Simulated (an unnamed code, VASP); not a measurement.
## MgTe in two plane-wave programs

Aim: how closely do two programs agree when they are given the same cell, functional and k mesh? The cell is taken from a series of runs on this material, whose earlier steps may have relaxed, scaled, displaced or heated it; both programs get it as it stands.

Calculated with the unnamed code; plane waves, with VASP 6.6.1 beside it; LDA.

## (1) Set-up

The structure is cubic, space group Fm-3m (No. 225). The conventional cell has a = 5.817 Å, b = 5.817 Å, c = 5.817 Å, α = 90.00°, β = 90.00°, γ = 90.00°. Nearest to Mg lie 6 Te at 2.91 Å. Nearest to Te lie 6 Mg at 2.91 Å. Farther neighbours and most contacts between anions are not listed.

Structure file:

```cif
data_structure
_symmetry_space_group_name_H-M 'Fm-3m'
_symmetry_Int_Tables_number 225
_cell_length_a 5.8166
_cell_length_b 5.8166
_cell_length_c 5.8166
_cell_angle_alpha 90.000
_cell_angle_beta 90.000
_cell_angle_gamma 90.000
_cell_volume 196.79
loop_
_atom_site_label
_atom_site_type_symbol
_atom_site_symmetry_multiplicity
_atom_site_Wyckoff_symbol
_atom_site_fract_x
_atom_site_fract_y
_atom_site_fract_z
_atom_site_occupancy
Mg1 Mg 4 a 0.00000 0.00000 0.00000 1
Te1 Te 4 b 0.50000 0.00000 0.00000 1
```

## (2) the unnamed code: single point, LDA

The unnamed code runs on its default PAW (the set named soft_2) files.

With cell and atoms fixed, the geometry can't cause a difference; cores, projectors, grids and the points listed under the comparison can.

input.yaml reads:

```yaml
crystal:
  lattice:
    - [0.0, 2.9082926922, 2.9082926922]
    - [2.9082926922, 0.0, 2.9082926922]
    - [2.9082926922, 2.9082926922, 0.0]
  atoms:
    - { symbol: Mg, position: [0.0, 0.0, 0.0] }
    - { symbol: Te, position: [0.5, 0.5, 0.5] }
kpoints:
  mp_grid: { grid: [8, 8, 8] }
hamiltonian:
  xc: lda
scf:
  occupations: { method: gaussian, width: 0.01 }
  n_extra_bands: 6
output:
  forces: true
  stress: true
  eigenvalues: true
  eigenstates:
    kpoints:
      - [0.0, 0.5, 0.5]
      - [0.5, 0.0, 0.5]
      - [0.5, 0.5, 0.0]
      - [0.0, -0.064499168, 0.064499168]
      - [-0.064499168, 0.0, 0.064499168]
      - [-0.064499168, 0.064499168, 0.0]
      - [-0.064499168, -0.128998337, -0.064499168]
      - [-0.064499168, -0.064499168, -0.128998337]
      - [-0.128998337, -0.064499168, -0.064499168]
  write_potential: true
  volumetric_format: npy
```

On the command line:

```bash
dft run input.yaml --threads 2 --pin off --max-ram 5120MiB --backend cpu --events-out ev --progress --plain --runs-dir out
```

Numbers of over 12 decimals in the logs are rounded to 6 here.

Log:

```text
scf.n_extra_bands = 6 over 13 filled bands (N_el = 26.0): the run solves 19 bands
Engine: dft, x86_64-unknown-linux-gnu
Pseudopotentials: kind: paw
Pseudopotential: Mg, paw, valence charge 10, recommended cutoff 420 eV (normal), Mg.paw
Pseudopotential: Te, paw, valence charge 16, recommended cutoff 420 eV (normal), Te.paw
Functional definition: SPW92
  exchange = slater_x
  correlation = pw_c
Crystal: 2 atoms, lattice volume = 49.198 Å³
Basis set: ecut = 420 eV, 941 PW (Γ)
Bands: 19, of which v1, the nominal top of the filled ones, is band 13 counted from 1 (12 counted from 0)
Symmetry: 48 space group operations
Space group: Fm-3m (ITA 225), of the structure as read, at distance tolerance 3.7e-5 Å
k-points: 29 of 512
Non-local potential: Mg, projectors of the file, l = 0: 3, l = 1: 2, l = 2: 1
Non-local potential: Te, projectors of the file, l = 0: 2, l = 1: 2, l = 2: 2, l = 3: 2
PAW form: soft (Blöchl's): semilocal exchange-correlation on the pseudo side does not see the compensation charge
PAW frozen core: Mg, regenerated for the run's functional, and the local potential with it (the file was generated under x = pbe(κ = 0.804, μ = 0.219515), c = pbe(β = 0.066725))
PAW frozen core: Te, regenerated for the run's functional, and the local potential with it (the file was generated under x = pbe(κ = 0.804, μ = 0.219515), c = pbe(β = 0.066725))
PAW one-centre angular grid: Mg, 110 points (default); XC on 64 Gauss nodes
PAW one-centre angular grid: Te, 590 points (default); XC on 64 Gauss nodes
Initial density: superposition of atomic densities (neutral atoms: chi_scale 0, normalization atom), corrected by the library's trained network
Initial wavefunctions: pseudopotential atomic-orbital guess
Functional: x = slater, c = lda
SCF iter   1: F=—  HF=-8730.502135 eV  |F-HF|=—  |Δ(HF+E_count)|=         —  Δρ=5.53e-3  dr2=5.00e-3  ethr=1.77e-3  ⟨swp⟩=6.1  Hψ=2864  notcnv=0
preconditioner: auto → none  [insulator: Δε(μ)=0.393 eV  Ē_g=11.235 eV  σ=0.010 eV  W_gap=1.00  n_scr=14 (ndim 8)  ℏωp=15.0 eV  f_vac=0.000  D(μ)=0.00/eV (n_scr^D=0)  ε∞_Penn≈2.8]
SCF iter   2: F=—  HF=-8730.496578 eV  |F-HF|=—  |Δ(HF+E_count)|=   5.56e-3  Δρ=2.24e-3  dr2=1.05e-3  ethr=1.92e-5  ⟨swp⟩=2.0  Hψ=1289  notcnv=0  defer=45
SCF iter   3: F=—  HF=-8730.496291 eV  |F-HF|=—  |Δ(HF+E_count)|=   2.87e-4  Δρ=4.97e-4  dr2=1.73e-4  ethr=4.05e-6  ⟨swp⟩=2.1  Hψ=1015  notcnv=0  defer=45
SCF iter   4: F=—  HF=-8730.496211 eV  |F-HF|=—  |Δ(HF+E_count)|=   8.03e-5  Δρ=1.88e-4  dr2=9.04e-6  ethr=6.66e-7  ⟨swp⟩=2.0  Hψ=890  notcnv=0  defer=45
SCF iter   5: F=—  HF=-8730.496213 eV  |F-HF|=—  |Δ(HF+E_count)|=   1.44e-6  Δρ=3.30e-5  dr2=8.48e-7  ethr=3.48e-8  ⟨swp⟩=2.2  Hψ=784  notcnv=0  defer=45
SCF iter   6: F=-8730.496212 eV  HF=-8730.496212 eV  |F-HF|=7.19e-9  |Δ(HF+E_count)|=   4.36e-7  Δρ=2.97e-6  dr2=5.00e-9  ethr=3.85e-10  ⟨swp⟩=13.0  Hψ=4010  notcnv=0
SCF 1 converged in 6 iterations: F = -8730.496212 eV  dr2 = 5.00e-9
  greatest PAW one-centre occupation: 1.000 electrons in one spin orbital (limit 2), on the Mg atom at site 0 (counted from 0), in its partial waves of l = 0
NSCF: frozen V_eff on 9 k-points
SCF converged after 6 iterations
Free energy (F): -8730.496212 eV
Harris-Foulkes:  -8730.496212 eV  (|F-HF|=7.19e-9)
Internal energy: -8730.496212 eV  (E = F + TS)
E sigma→0 (E₀):  -8730.496212 eV
Fermi energy:    8.494527 eV
--- Per-component energies (eV) ---
  E_band       = -584.309389
  E_kinetic    = 260.174591
  E_local      = -2711.163602  (includes V_loc(G=0)·N_el)
  E_nonlocal   = -207.919073
  E_hartree    = 1315.945714
  E_xc         = -153.949924
  E_vxc        = -144.029608  (∫ρ·V_xc dr)
  E_paw        = -4782.405221  (= ΣΔE_a)
  E_vpaw       = -413.259523  (= ΣTr[D̂ρ^β])
  E_aug_tail   = -0.000181  (compensation charges beyond the density's cutoff)
  E_ewald      = -2452.007656
  E_core_change = 0.829141  (= ΣΔE_core)
  E_smearing   = -0.000000  (= −TS)
  E_closure    = 0.000000  (closes the sum)
  Σ components = -8730.496212   (vs F -8730.496212, Δ=0.00e0)
--- Forces (eV/Å), atoms counted from 1 ---
  atom   1  Mg    -0.00000000     0.00000000     0.00000000
  atom   2  Te     0.00000000     0.00000000     0.00000000
  max |Σ_I F_I| component: 2.58e-29 eV/Å
--- Stress (GPa, compression-positive) ---
        0.827624       0.000000      -0.000000
        0.000000       0.827624       0.000000
        0.000000      -0.000000       0.827624
  P = ⅓ Tr σ = 0.8276 GPa (8.276 kbar)
--- Band table (eV; the first three rows and the last of 29) ---
  k-point 0: bands = [... 9 lower, -3.5741, 8.2961, 8.2961, 8.2961, 10.7327, 14.2957, 14.2957, 14.2957, ... 2 higher]
  k-point 1: bands = [... 9 lower, -3.4314, 7.0126, 8.1924, 8.1924, 11.6044, 14.1568, 14.4910, 14.4910, ... 2 higher]
  k-point 2: bands = [... 9 lower, -3.0398, 5.1439, 7.9735, 7.9735, 11.8129, 13.7121, 13.7121, 15.0617, ... 2 higher]
  k-point 28: bands = [... 9 lower, -1.8616, 4.7734, 4.7734, 5.3287, 11.6866, 13.6700, 14.7494, 14.7494, ... 2 higher]
```

Wall time 1 s (2 threads of Intel Xeon Platinum 8375C at 2.90GHz (Ice Lake), shared host); peak memory 0.36 GiB.

The column dr2 measures how far the density is from self-consistency, as an energy; F and HF (Harris–Foulkes) agree once it is small.

The run ends at a pressure of 0.83 GPa.

## (3) VASP: single point, LDA

The same cell, functional (in two slightly different forms), mesh and smearing now go to VASP, with its own data sets.

Lines of VASP's logs that name or quote its potential files are left out.

INCAR reads:

```
SYSTEM = MgTe
PREC     = Accurate       ! precision mode
ENCUT    = 520            ! plane-wave cutoff, eV
EDIFF    = 1E-6           ! SCF threshold, eV
ISMEAR   = 0              ! smearing method
SIGMA    = 0.01           ! smearing width, eV
LREAL    = .FALSE.        ! projectors in reciprocal space
LASPH    = .TRUE.         ! aspherical terms in the spheres
NELM     = 60             ! most SCF steps
ALGO     = Normal         ! electronic algorithm
ISIF     = 2              ! what is computed and relaxed
LWAVE    = .FALSE.        ! write WAVECAR
LCHARG   = .FALSE.        ! write CHGCAR
GGA      = CA             ! functional
NBANDS   = 11             ! bands
```

POSCAR reads:

```
MgTe
1.0
    0.0000000000      2.9082926922      2.9082926922
    2.9082926922      0.0000000000      2.9082926922
    2.9082926922      2.9082926922      0.0000000000
Mg Te
1 1
Direct
    0.0000000000      0.0000000000      0.0000000000
    0.5000000000      0.5000000000      0.5000000000
```

KPOINTS reads:

```
regular mesh
0
G
  8 8 8
  0 0 0
```

Potentials, in the order of the species: Mg and Te (LDA family, release 64).

On the command line:

```bash
mpirun -np 1 vasp_std > vasp.out
```

Log:

```text
[banner, memory and clock lines left out]
POSCAR found type information on POSCAR MgTe
 POSCAR found :  2 types and       2 ions
 LDA part: xc-table for (Slater(with rela. corr.)+CA(PZ))
 , standard interpolation
 POSCAR, INCAR and KPOINTS ok, starting setup
 FFT: planning ... GRIDC
 FFT: planning ... GRID_SOFT
 FFT: planning ... GRID
 WAVECAR not read
 entering main loop
N       E                     dE             d eps       ncg     rms          rms(c)
DAV:   1     0.216032585315E+02    0.21603E+02   -0.31261E+03   638   0.561E+02
DAV:   2    -0.615242229446E+01   -0.27756E+02   -0.26306E+02   820   0.890E+01
DAV:   3    -0.753714823696E+01   -0.13847E+01   -0.13822E+01   821   0.200E+01
DAV:   4    -0.754993546891E+01   -0.12787E-01   -0.12787E-01   728   0.231E+00
DAV:   5    -0.755015080209E+01   -0.21533E-03   -0.21533E-03   793   0.292E-01    0.354E+00
DAV:   6    -0.737445765918E+01    0.17569E+00   -0.24267E-01   695   0.176E+00    0.233E+00
DAV:   7    -0.733229777513E+01    0.42160E-01   -0.16667E-01   704   0.149E+00    0.828E-01
DAV:   8    -0.733038098827E+01    0.19168E-02   -0.73390E-03   689   0.438E-01    0.259E-01
DAV:   9    -0.733032843916E+01    0.52549E-04   -0.35039E-04   745   0.106E-01    0.767E-02
DAV:  10    -0.733032418176E+01    0.42574E-05   -0.19146E-05   713   0.227E-02    0.357E-02
DAV:  11    -0.733032330499E+01    0.87677E-06   -0.52391E-06   731   0.938E-03
   1 F= -.73303233E+01 E0= -.73303233E+01  d E =-.749404E-60
```

From OUTCAR (step 3):

```text
 ion  position               nearest neighbor table
   1  0.000  0.000  0.000-   2 2.91   2 2.91   2 2.91   2 2.91   2 2.91   2 2.91
   2  0.500  0.500  0.500-   1 2.91   1 2.91   1 2.91   1 2.91   1 2.91   1 2.91

----------------------------------------------------------------------------------------

  volume of cell :      49.1976

  direct lattice vectors                    reciprocal lattice vectors
     0.000000000  2.908292692  2.908292692    -0.171922173  0.171922173  0.171922173
     2.908292692  0.000000000  2.908292692     0.171922173 -0.171922173  0.171922173
     2.908292692  2.908292692  0.000000000     0.171922173  0.171922173 -0.171922173

 Following reciprocal coordinates:
            Coordinates               Weight
  0.000000  0.000000  0.000000      1.000000
  0.125000  0.000000  0.000000      8.000000
  0.250000  0.000000  0.000000      8.000000
  0.375000  0.000000  0.000000      8.000000
  0.500000  0.000000  0.000000      4.000000
  0.125000  0.125000  0.000000      6.000000
  0.250000  0.125000  0.000000     24.000000
  0.375000  0.125000  0.000000     24.000000
  0.500000  0.125000  0.000000     24.000000
 -0.375000  0.125000  0.000000     24.000000
 -0.250000  0.125000  0.000000     24.000000
 -0.125000  0.125000  0.000000     12.000000
  0.250000  0.250000  0.000000      6.000000
  0.375000  0.250000  0.000000     24.000000
  0.500000  0.250000  0.000000     24.000000
 -0.375000  0.250000  0.000000     24.000000
 -0.250000  0.250000  0.000000     12.000000
  0.375000  0.375000  0.000000      6.000000
  0.500000  0.375000  0.000000     24.000000
 -0.375000  0.375000  0.000000     12.000000
  0.500000  0.500000  0.000000      3.000000
  0.375000  0.250000  0.125000     24.000000
  0.500000  0.250000  0.125000     48.000000
 -0.375000  0.250000  0.125000     24.000000
 [... further k-points ...]
   k-points           NKPTS =     29   k-points in BZ     NKDIM =     29   number of bands    NBANDS=     11
   number of dos      NEDOS =    301   number of ions     NIONS =      2
[...]
k-point     8 :       0.3750    0.1250    0.0000
  band No.  band energies     occupation
      1      -5.7801      2.00000
      2       0.9668      2.00000
      3       4.0795      2.00000
      4       4.1657      2.00000
      5       8.4423      0.00000
      6       9.6755      0.00000
      7      10.7869      0.00000
      8      11.6366      0.00000
      9      12.9180      0.00000
     10      15.0306      0.00000
     11      15.1935      0.00000

 k-point     9 :       0.5000    0.1250    0.0000
  band No.  band energies     occupation
      1      -5.4144      2.00000
      2       0.0868      2.00000
      3       3.7145      2.00000
      4       4.2175      2.00000
      5       8.3504      0.00000
      6       9.4799      0.00000
      7      10.1273      0.00000
      8      12.6811      0.00000
      9      13.5688      0.00000
     10      16.0557      0.00000
     11      16.3792      0.00000

 k-point    10 :      -0.3750    0.1250    0.0000
  band No.  band energies     occupation
      1      -5.5012      2.00000
      2       0.2788      2.00000
      3       3.5399      2.00000
      4       4.4705      2.00000
      5       8.6887      0.00000
      6       9.4734      0.00000
      7       9.8695      0.00000
      8      12.7898      0.00000
      9      13.9880      0.00000
     10      14.2430      0.00000
     11      15.9982      0.00000

 [... further k-points ...]

------------------------ aborting loop because EDIFF is reached ----------------------------------------

  FORCE on cell =-STRESS in cart. coord.  units (eV):
  Direction    XX          YY          ZZ          XY          YZ          ZX
  --------------------------------------------------------------------------------------
  augment   -27.16740   -27.16740   -27.16740    -0.00001    -0.00001    -0.00001
  -------------------------------------------------------------------------------------
  Total        0.2191563      0.2191563      0.2191563      0.0000000     -0.0000000     -0.0000000
  in kB        7.1370728      7.1370728      7.1370728      0.0000000     -0.0000000     -0.0000000
  external PRESSURE =       7.1370728 kB  Pullay stress =       0.0000000 kB

 VOLUME and BASIS-vectors are now :
 -----------------------------------------------------------------------------
  energy-cutoff  :      520.00
  volume of cell :       49.20
      direct lattice vectors                 reciprocal lattice vectors
     0.000000000  2.908292692  2.908292692    -0.171922173  0.171922173  0.171922173
     2.908292692  0.000000000  2.908292692     0.171922173 -0.171922173  0.171922173
     2.908292692  2.908292692  0.000000000     0.171922173  0.171922173 -0.171922173

 POSITION                                       TOTAL-FORCE (eV/Angst)
 -----------------------------------------------------------------------------------
      0.00000      0.00000      0.00000        -0.000000      0.000000      0.000000
      2.90829      2.90829      2.90829         0.000000     -0.000000     -0.000000
 -----------------------------------------------------------------------------------
    total drift:                               -0.000000     -0.000000      0.000000

  FREE ENERGIE OF THE ION-ELECTRON SYSTEM (eV)
  ---------------------------------------------------
  free  energy   TOTEN  =        -7.3303233050 eV

  energy  without entropy=       -7.3303233050  energy(sigma->0) =       -7.33032330

[... 14 further parts left out ...]
```

The run ends at a pressure of 0.71 GPa.

## (4) Comparison

Known differences besides the potentials themselves: the two LDA forms differ slightly; the data sets hold 26 valence electrons in the unnamed code (on its default PAW (the set named soft_2) files) and 8 in VASP; the cutoff is 420 eV in the unnamed code and 520 eV in VASP; VASP's log shows a relativistic correction to its local exchange, the unnamed code's none. Total energies have different zeros and are not compared.

The two programs side by side:

| quantity | unnamed code | VASP | difference |
| --- | --- | --- | --- |
| pressure (GPa) | 0.83 | 0.71 | +0.11 |
| gap on the k mesh (eV) | 0.397 | 0.379 | +0.018 |

A gap on the mesh is an upper bound, since the band edges may lie between its points.

## (5) Results

```yaml
difference_in_gap_on_the_k_mesh_single_point_lda: 0.018 eV
```

In words: The difference in gap on the k mesh is 0.018 eV (single point, LDA), within the 0.08 eV picked in this series as the mark of a large difference. The data sets hold unlike numbers of valence electrons (26 in the unnamed code and 8 in VASP), so part of the differences may come from the potentials. Such differences can come from data sets, numerical settings and the points named under the comparisons, not from the functional's error against experiment.

[Lines on the potential files, build, host, timing and source positions are cut from VASP's logs without a mark.]

[Logs are printed without paths, hosts, clocks, repeated set-up lines and the standing remarks that a program may print on its own settings, such as how far it seeks lower states.]

[Hosts, paths, dates, database ids (printed as entryN), source tags and the programs' standing remarks are cut or masked in the printed files.]

[VASP runs that did not converge can be left out without a line of their own.]
